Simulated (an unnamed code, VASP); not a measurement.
**AlGa35N36 (Al_Ga) in two plane-wave programs**

Aim: how closely do two programs agree when they are given the same cell, functional and k mesh? Of the first pair: The structure shown is the start of the unnamed-code relaxation below; VASP solves that cell, so the two are compared at the walk's first step.

Main program and level: unnamed code; plane waves, with VASP 6.6.1 beside it; r2SCAN.

**1. The starting structure**

The cell holds 72 atoms: 35 Ga, 36 N and 1 Al. Cell: a = 9.550 Å, b = 9.550 Å, c = 10.368 Å, α = 90.0°, β = 90.0°, γ = 120.0°. It derives from GaN (GaN (P6_3mc)). Nearest the centre at fractional (0.444, 0.556, 0.500): Al72 at 0.05 Å, N52 at 1.92 Å, N40 at 1.95 Å, N55 at 1.98 Å, N56 at 1.99 Å, Ga5 at 3.13 Å, Ga20 at 3.13 Å, Ga2 at 3.14 Å. The cell carries charge +1.

Coordinates:

```xyz
72
Lattice="9.5498 0.0000 0.0000 -4.7749 8.2704 0.0000 0.0000 0.0000 10.3677" Properties=species:S:1:pos:R:3 pbc="T T T"
Ga    1.5945    0.9451    2.6298
Ga    0.0095    1.8859    5.1692
Ga    1.5764    0.9625    7.7519
Ga    0.0129    1.7918   10.3484
Ga    0.0295    3.6983    2.6207
Ga   -1.5600    4.5569    5.1875
Ga    0.0319    3.6925    7.8057
Ga   -1.5863    4.5896    0.0448
Ga   -1.5869    6.3984    2.6235
Ga   -3.1625    7.3553    5.1339
Ga   -1.6111    6.4708    7.7455
Ga   -3.1389    7.3383   10.3441
Ga    4.7479    0.8826    2.5661
Ga    3.2329    1.8437    5.1768
Ga    4.7410    0.9018    7.8036
Ga    3.1573    1.8396    0.0380
Ga    3.2069    3.6486    2.6220
Ga    3.1596    3.7194    7.7650
Ga    1.5678    4.5689    0.0309
Ga    1.6039    6.4229    2.6348
Ga    0.0477    7.3664    5.1799
Ga    1.5902    6.4477    7.7235
Ga   -0.0007    7.3978    0.0141
Ga    7.9350    0.9464    2.5525
Ga    6.3582    1.8773    5.1496
Ga    7.9927    0.9043    7.7380
Ga    6.3185    1.8280    0.0049
Ga    6.3891    3.6534    2.5487
Ga    4.7394    4.6000    5.1444
Ga    6.3706    3.6364    7.8017
Ga    4.8072    4.5878   10.3255
Ga    4.7975    6.4245    2.6312
Ga    3.1588    7.3928    5.1929
Ga    4.8141    6.4025    7.7791
Ga    3.1765    7.3075    0.0183
N     1.5872    0.9222    4.5902
N     0.0335    1.8643    1.9747
N     1.5696    0.8773    9.7075
N    -0.0351    1.8734    7.1304
N    -0.0088    3.7095    4.5047
N    -1.6383    4.5913    1.9308
N    -0.0414    3.6651    9.7503
N    -1.5787    4.5735    7.1758
N    -1.6188    6.4546    4.5762
N    -3.2223    7.3210    1.9414
N    -1.5704    6.4065    9.7613
N    -3.1575    7.3938    7.1256
N     4.7567    0.9234    4.4941
N     3.2220    1.8683    1.9570
N     4.8072    0.8853    9.7424
N     3.1955    1.8596    7.0891
N     3.1794    3.6988    4.5847
N     1.5811    4.5493    1.9668
N     3.2284    3.6973    9.7238
N     1.6303    4.6165    7.1554
N     1.5882    6.4811    4.5518
N     0.0431    7.3303    1.9346
N     1.6197    6.4249    9.7650
N     0.0293    7.3728    7.1669
N     7.9202    0.9166    4.5729
N     6.3957    1.7980    1.9412
N     7.9885    0.8801    9.7157
N     6.3967    1.8757    7.1451
N     6.4037    3.6422    4.5396
N     4.7468    4.5574    1.9664
N     6.4165    3.6734    9.7239
N     4.7258    4.5868    7.1373
N     4.7982    6.4014    4.5719
N     3.2103    7.3138    1.9299
N     4.7975    6.4661    9.6949
N     3.2240    7.3568    7.1609
Al    1.6298    4.5744    5.2043
```

**2. The unnamed code: relaxation, r2SCAN**

The unnamed code runs on its PAW soft_1 files.

The two programs are compared at the cell with which this relaxation starts, whose forces are those of its first step.

File input.yaml:

```yaml
crystal:
  lattice:
    - [9.54981763, 0.0, 0.0]
    - [-4.77490882, 8.27038467, 0.0]
    - [0.0, 0.0, 10.36766323]
  atoms:
    - { symbol: Ga, position: [0.22222222, 0.11111111, 0.24955312] }
    - { symbol: Ga, position: [0.11111111, 0.22222222, 0.49955312] }
    - { symbol: "N", position: [0.22222222, 0.11111111, 0.43794688] }
    - { symbol: "N", position: [0.11111111, 0.22222222, 0.18794688] }
    - { symbol: Ga, position: [0.22222222, 0.11111111, 0.74955312] }
    - { symbol: Ga, position: [0.11111111, 0.22222222, 0.99955312] }
    - { symbol: "N", position: [0.22222222, 0.11111111, 0.93794688] }
    - { symbol: "N", position: [0.11111111, 0.22222222, 0.68794688] }
    - { symbol: Ga, position: [0.22222222, 0.44444444, 0.24955312] }
    - { symbol: Ga, position: [0.11111111, 0.55555556, 0.49955312] }
    - { symbol: "N", position: [0.22222222, 0.44444444, 0.43794688] }
    - { symbol: "N", position: [0.11111111, 0.55555556, 0.18794688] }
    - { symbol: Ga, position: [0.22222222, 0.44444444, 0.74955312] }
    - { symbol: Ga, position: [0.11111111, 0.55555556, 0.99955312] }
    - { symbol: "N", position: [0.22222222, 0.44444444, 0.93794688] }
    - { symbol: "N", position: [0.11111111, 0.55555556, 0.68794688] }
    - { symbol: Ga, position: [0.22222222, 0.77777778, 0.24955312] }
    - { symbol: Ga, position: [0.11111111, 0.88888889, 0.49955312] }
    - { symbol: "N", position: [0.22222222, 0.77777778, 0.43794688] }
    - { symbol: "N", position: [0.11111111, 0.88888889, 0.18794688] }
    - { symbol: Ga, position: [0.22222222, 0.77777778, 0.74955312] }
    - { symbol: Ga, position: [0.11111111, 0.88888889, 0.99955312] }
    - { symbol: "N", position: [0.22222222, 0.77777778, 0.93794688] }
    - { symbol: "N", position: [0.11111111, 0.88888889, 0.68794688] }
    - { symbol: Ga, position: [0.55555556, 0.11111111, 0.24955312] }
    - { symbol: Ga, position: [0.44444444, 0.22222222, 0.49955312] }
    - { symbol: "N", position: [0.55555556, 0.11111111, 0.43794688] }
    - { symbol: "N", position: [0.44444444, 0.22222222, 0.18794688] }
    - { symbol: Ga, position: [0.55555556, 0.11111111, 0.74955312] }
    - { symbol: Ga, position: [0.44444444, 0.22222222, 0.99955312] }
    - { symbol: "N", position: [0.55555556, 0.11111111, 0.93794688] }
    - { symbol: "N", position: [0.44444444, 0.22222222, 0.68794688] }
    - { symbol: Ga, position: [0.55555556, 0.44444444, 0.24955312] }
    - { symbol: Al, position: [0.44444444, 0.55555556, 0.49955312] }
    - { symbol: "N", position: [0.55555556, 0.44444444, 0.43794688] }
    - { symbol: "N", position: [0.44444444, 0.55555556, 0.18794688] }
    - { symbol: Ga, position: [0.55555556, 0.44444444, 0.74955312] }
    - { symbol: Ga, position: [0.44444444, 0.55555556, 0.99955312] }
    - { symbol: "N", position: [0.55555556, 0.44444444, 0.93794688] }
    - { symbol: "N", position: [0.44444444, 0.55555556, 0.68794688] }
    - { symbol: Ga, position: [0.55555556, 0.77777778, 0.24955312] }
    - { symbol: Ga, position: [0.44444444, 0.88888889, 0.49955312] }
    - { symbol: "N", position: [0.55555556, 0.77777778, 0.43794688] }
    - { symbol: "N", position: [0.44444444, 0.88888889, 0.18794688] }
    - { symbol: Ga, position: [0.55555556, 0.77777778, 0.74955312] }
    - { symbol: Ga, position: [0.44444444, 0.88888889, 0.99955312] }
    - { symbol: "N", position: [0.55555556, 0.77777778, 0.93794688] }
    - { symbol: "N", position: [0.44444444, 0.88888889, 0.68794688] }
    - { symbol: Ga, position: [0.88888889, 0.11111111, 0.24955312] }
    - { symbol: Ga, position: [0.77777778, 0.22222222, 0.49955312] }
    - { symbol: "N", position: [0.88888889, 0.11111111, 0.43794688] }
    - { symbol: "N", position: [0.77777778, 0.22222222, 0.18794688] }
    - { symbol: Ga, position: [0.88888889, 0.11111111, 0.74955312] }
    - { symbol: Ga, position: [0.77777778, 0.22222222, 0.99955312] }
    - { symbol: "N", position: [0.88888889, 0.11111111, 0.93794688] }
    - { symbol: "N", position: [0.77777778, 0.22222222, 0.68794688] }
    - { symbol: Ga, position: [0.88888889, 0.44444444, 0.24955312] }
    - { symbol: Ga, position: [0.77777778, 0.55555556, 0.49955312] }
    - { symbol: "N", position: [0.88888889, 0.44444444, 0.43794688] }
    - { symbol: "N", position: [0.77777778, 0.55555556, 0.18794688] }
    - { symbol: Ga, position: [0.88888889, 0.44444444, 0.74955312] }
    - { symbol: Ga, position: [0.77777778, 0.55555556, 0.99955312] }
    - { symbol: "N", position: [0.88888889, 0.44444444, 0.93794688] }
    - { symbol: "N", position: [0.77777778, 0.55555556, 0.68794688] }
    - { symbol: Ga, position: [0.88888889, 0.77777778, 0.24955312] }
    - { symbol: Ga, position: [0.77777778, 0.88888889, 0.49955312] }
    - { symbol: "N", position: [0.88888889, 0.77777778, 0.43794688] }
    - { symbol: "N", position: [0.77777778, 0.88888889, 0.18794688] }
    - { symbol: Ga, position: [0.88888889, 0.77777778, 0.74955312] }
    - { symbol: Ga, position: [0.77777778, 0.88888889, 0.99955312] }
    - { symbol: "N", position: [0.88888889, 0.77777778, 0.93794688] }
    - { symbol: "N", position: [0.77777778, 0.88888889, 0.68794688] }
  host:
    repeats: [3, 3, 2]
    atoms:
      - { symbol: Ga, position: [0.66666667, 0.33333333, 0.49910624] }
      - { symbol: Ga, position: [0.33333333, 0.66666667, 0.99910624] }
      - { symbol: "N", position: [0.66666667, 0.33333333, 0.87589376] }
      - { symbol: "N", position: [0.33333333, 0.66666667, 0.37589376] }
total_charge: 1
basis:
  ecutwfc: 500
  xc_grid: 2
hamiltonian:
  xc: r2scan
  pseudopotentials: { kind: paw, paw: { folder: soft_1 } }
kpoints:
  mp_grid: { grid: [1, 1, 1], shift: [0.25, 0.25, 0.25] }
magnetization:
  spin_polarized: true
  initial_magnetization: 1
  spin_locking: { lock_magnetization: hard }
scf:
  occupations: { method: fixed }
  max_iter: 100
output:
  forces: true
  charged_corrections:
    epsilon: [5.83, 5.83, 6.02]
    static_epsilon: [10.1, 10.1, 11.19]
    defect_position: [0.444444, 0.555556, 0.499553]
relax:
  f_tol: 0.02
  max_steps: 80
  random_displacement: { amplitude: 0.05, seed: 6162 }
checkpoint:
  write: "../qp1_M1.relax.run"
  compress: false
  write_wavefunctions: true
  write_every: 100000
```

The run is started by

```
$ dft run input.yaml --threads 4 --pin off --max-ram 15073MiB --backend cpu --events-out ev --progress --plain --runs-dir out
```

Numbers of over 12 decimals in the logs are rounded to 6 here.

The program printed:

```text
Warning: This run holds its total moment fixed (magnetization.spin_locking.lock_magnetization: hard) and mixes its density by anderson or broyden (scf.mixing.algorithm, typed or taken by auto). Slabs with a fixed moment have converged under broyden above another state at the same moment, at the default mixing steps and at smaller ones, and under scf.lower_state_search: standard, light or off a state that such a mixer [...]
Engine: dft, aarch64-unknown-linux-gnu
Pseudopotentials: kind: paw
Pseudopotential: Ga, paw, valence charge 13, recommended cutoff 500 eV (meta_gga), soft_1/Ga.paw
Pseudopotential: N, paw, valence charge 5, recommended cutoff 500 eV (meta_gga), soft_1/N.paw
Pseudopotential: Al, paw, valence charge 3, recommended cutoff 500 eV (meta_gga), soft_1/Al.paw
Functional definition: r2SCAN
  parameter k0 = 0.174
  parameter k1 = 0.065
  parameter a1 = 4.9479
  exchange = r2scan_x(k0 = k0, k1 = k1, a1 = a1)
  correlation = r2scan_c
Crystal: 72 atoms, lattice volume = 818.845 Å³
Basis set: ecut = 500 eV, 20899 PW (Γ), exchange–correlation on 144×144×160 points (8 copies of the dense FFT grid, shifted against one another)
Bands: 391, of which v1, the nominal top of the filled ones, is band 319 counted from 1 (318 counted from 0)
Symmetry: 1 space group operations
k-points: 1
Non-local potential: Ga, projectors of the file, l = 0: 2, l = 1: 2, l = 2: 3, l = 3: 1
Non-local potential: N, projectors of the file, l = 0: 2, l = 1: 2, l = 2: 1
Non-local potential: Al, projectors of the file, l = 0: 2, l = 1: 2, l = 2: 1
PAW form: soft (Blöchl's): semilocal exchange-correlation on the pseudo side does not see the compensation charge
PAW frozen core: Ga, regenerated for the run's functional (the file was generated under x = pbe(κ = 0.804, μ = 0.219515), c = pbe(β = 0.066725))
PAW frozen core: N, regenerated for the run's functional (the file was generated under x = pbe(κ = 0.804, μ = 0.219515), c = pbe(β = 0.066725))
PAW frozen core: Al, regenerated for the run's functional (the file was generated under x = pbe(κ = 0.804, μ = 0.219515), c = pbe(β = 0.066725))
PAW one-centre angular grid: Ga, 590 points (default); XC on 160 Gauss nodes
PAW one-centre angular grid: N, 302 points (default); XC on 160 Gauss nodes
PAW one-centre angular grid: Al, 302 points (default); XC on 160 Gauss nodes
Initial density: superposition of atomic densities (chi_scale 0.1, normalization cell, long waves kept (reshape's long-wave potential 0.09 eV rms))
Starting moments: Σ|m| = 1 μB on 72 of 72 sites
Initial wavefunctions: pseudopotential atomic-orbital guess
Functional: x = r2scan, c = r2scan; τ floored in thin density (d = 2e-4 eV/Å³)
SCF iter   1: F=—  HF=-147130.113392 eV  |F-HF|=—  |Δ(HF+E_count)|=         —  Δρ=6.00e-2 (↑5.96e-2 ↓6.00e-2)  dr2=9.09e1  dr2_τ=2.51e0  dr2_m=2.95e-2  M=1.000 μB ∫|m|=1.033 μB  β_m=1.20  ethr=3.10e-3  ⟨swp⟩=4.0  Hψ=2032  notcnv=0  defer=136
preconditioner: auto → Resta (q_TF=auto, 2.616 Å⁻¹)  ε∞=4.3  [insulator: Δε(μ)=0.024 eV  Ē_g=17.946 eV  n_scr=236 (ndim 8)  ℏωp=32.8 eV  f_vac=0.000  ε∞_Penn≈4.3]
spin=Collinear: Resta preconditioning applied to the charge; magnetization (m = ρ↑ − ρ↓) channel mixes plain (no charge-response kernel on spin).
SCF iter   2: F=—  HF=-147114.300323 eV  |F-HF|=—  |Δ(HF+E_count)|=    1.58e1  Δρ=3.82e-2 (↑3.82e-2 ↓3.77e-2)  dr2=3.28e1  dr2_τ=1.30e-1  dr2_m=9.24e-4  M=1.000 μB ∫|m|=1.221 μB  β_m=1.20  ethr=3.10e-3  ⟨swp⟩=2.0  Hψ=1494  notcnv=0  defer=136  κ⁻¹=1.0e0(r=1)
SCF iter   3: F=—  HF=-147111.284264 eV  |F-HF|=—  |Δ(HF+E_count)|=    3.02e0  Δρ=1.71e-2 (↑1.67e-2 ↓1.71e-2)  dr2=5.19e0  dr2_τ=3.05e-2  dr2_m=1.12e-3  M=1.000 μB ∫|m|=1.287 μB  β_m=1.20  ethr=3.10e-3  ⟨swp⟩=2.0  Hψ=1290  notcnv=0  defer=134  κ⁻¹=7.5e-2(r=2)
SCF iter   4: F=—  HF=-147111.093442 eV  |F-HF|=—  |Δ(HF+E_count)|=   1.91e-1  Δρ=9.20e-3 (↑9.20e-3 ↓9.06e-3)  dr2=1.58e0  dr2_τ=1.52e-2  dr2_m=2.07e-4  M=1.000 μB ∫|m|=1.254 μB  β_m=1.20  ethr=8.14e-4  ⟨swp⟩=2.0  Hψ=857  notcnv=0  defer=140  κ⁻¹=1.0e-2(r=3)
SCF iter   5: F=—  HF=-147110.986285 eV  |F-HF|=—  |Δ(HF+E_count)|=   1.07e-1  Δρ=2.55e-3 (↑2.55e-3 ↓2.29e-3)  dr2=8.54e-2  dr2_τ=5.90e-4  dr2_m=3.63e-4  M=1.000 μB ∫|m|=1.237 μB  β_m=1.20  ethr=2.48e-4  ⟨swp⟩=3.0  Hψ=1291  notcnv=0  defer=140  κ⁻¹=1.8e-4(r=4)
[...]
--- Relaxed structure (5 steps of the walk, 5 accepted, 0 SCFs on fresh bases) ---
  F+E_penalty+E_count = -147112.78955753 eV   max|allowed force component| = 4.739e-3 eV/Å
  atoms:
    - { symbol: Ga, position: [0.223400, 0.110701, 0.250352] }
    - { symbol: Ga, position: [0.112082, 0.223474, 0.500087] }
    - { symbol: N, position: [0.222614, 0.111266, 0.438366] }
    - { symbol: N, position: [0.112169, 0.222478, 0.188652] }
    - { symbol: Ga, position: [0.223405, 0.110708, 0.750218] }
    - { symbol: Ga, position: [0.111502, 0.222944, 1.000277] }
    - { symbol: N, position: [0.222695, 0.111378, 0.938477] }
    - { symbol: N, position: [0.111999, 0.222006, 0.688304] }
    - { symbol: Ga, position: [0.223978, 0.444431, 0.251344] }
    - { symbol: Ga, position: [0.112088, 0.555753, 0.500109] }
    - { symbol: N, position: [0.227984, 0.447526, 0.439977] }
    - { symbol: N, position: [0.112157, 0.555157, 0.188627] }
    - { symbol: Ga, position: [0.224383, 0.444587, 0.749236] }
    - { symbol: Ga, position: [0.111481, 0.555710, 1.000285] }
    - { symbol: N, position: [0.223033, 0.444806, 0.937655] }
    - { symbol: N, position: [0.111974, 0.555311, 0.688383] }
    - { symbol: Ga, position: [0.223380, 0.777385, 0.250347] }
    - { symbol: Ga, position: [0.111255, 0.889229, 0.500270] }
    - { symbol: N, position: [0.222525, 0.778024, 0.438377] }
    - { symbol: N, position: [0.111950, 0.888721, 0.188340] }
    - { symbol: Ga, position: [0.223370, 0.777309, 0.750240] }
    - { symbol: Ga, position: [0.111267, 0.889247, 1.000256] }
    - { symbol: N, position: [0.222650, 0.777894, 0.938475] }
    - { symbol: N, position: [0.111962, 0.888678, 0.688494] }
    - { symbol: Ga, position: [0.556645, 0.110612, 0.250427] }
    - { symbol: Ga, position: [0.444913, 0.223296, 0.500132] }
    - { symbol: N, position: [0.555846, 0.111065, 0.438571] }
    - { symbol: N, position: [0.445568, 0.222393, 0.188666] }
    - { symbol: Ga, position: [0.556564, 0.110539, 0.750296] }
    - { symbol: Ga, position: [0.444841, 0.222905, 1.000312] }
    - { symbol: N, position: [0.555885, 0.111157, 0.938560] }
    - { symbol: N, position: [0.445392, 0.221910, 0.688378] }
    - { symbol: Ga, position: [0.556406, 0.444257, 0.251334] }
    - { symbol: Al, position: [0.444942, 0.555591, 0.499903] }
    - { symbol: N, position: [0.553499, 0.447020, 0.440053] }
    - { symbol: N, position: [0.445348, 0.555285, 0.188079] }
    - { symbol: Ga, position: [0.556205, 0.444441, 0.749326] }
    - { symbol: Ga, position: [0.444675, 0.555819, 1.000248] }
    - { symbol: N, position: [0.555824, 0.444723, 0.937752] }
    - { symbol: N, position: [0.445418, 0.555202, 0.683556] }
    - { symbol: Ga, position: [0.556254, 0.776733, 0.251326] }
    - { symbol: Ga, position: [0.444726, 0.888386, 0.500117] }
    - { symbol: N, position: [0.552999, 0.772543, 0.440002] }
    - { symbol: N, position: [0.445517, 0.888490, 0.188638] }
    - { symbol: Ga, position: [0.556066, 0.776254, 0.749299] }
    - { symbol: Ga, position: [0.444764, 0.889008, 1.000316] }
    - { symbol: N, position: [0.555760, 0.777516, 0.937698] }
    - { symbol: N, position: [0.445350, 0.888635, 0.688401] }
    - { symbol: Ga, position: [0.890042, 0.110650, 0.250382] }
[...]
- { symbol: Ga, position: [0.890107, 0.444040, 0.250419] }
    - { symbol: Ga, position: [0.777179, 0.555505, 0.500137] }
    - { symbol: N, position: [0.889456, 0.444647, 0.438558] }
    - { symbol: N, position: [0.778260, 0.555099, 0.188689] }
    - { symbol: Ga, position: [0.890163, 0.444117, 0.750312] }
    - { symbol: Ga, position: [0.777542, 0.555605, 1.000339] }
    - { symbol: N, position: [0.889367, 0.444645, 0.938564] }
    - { symbol: N, position: [0.778677, 0.555212, 0.688395] }
    - { symbol: Ga, position: [0.890021, 0.777321, 0.250372] }
    - { symbol: Ga, position: [0.777011, 0.888341, 0.500105] }
    - { symbol: N, position: [0.889251, 0.777884, 0.438395] }
    - { symbol: N, position: [0.778185, 0.888465, 0.188683] }
    - { symbol: Ga, position: [0.889987, 0.777233, 0.750257] }
    - { symbol: Ga, position: [0.777512, 0.888948, 1.000328] }
    - { symbol: N, position: [0.889187, 0.777843, 0.938487] }
    - { symbol: N, position: [0.778621, 0.888610, 0.688321] }
```

It took 6.8 min on 4 threads of Arm Neoverse V1, shared host; peak memory 4.9 GiB.

(Continued in part 2 of 2.)

[Lines on the potential files, build, host, timing and source positions are cut from VASP's logs without a mark.]

[Logs are printed without paths, hosts, clocks, repeated set-up lines and the standing remarks that a program may print on its own settings, such as how far it seeks lower states.]

[Hosts, paths, dates, database ids (printed as entryN), source tags and the programs' standing remarks are cut or masked in the printed files.]

[VASP runs that did not converge can be left out without a line of their own.]
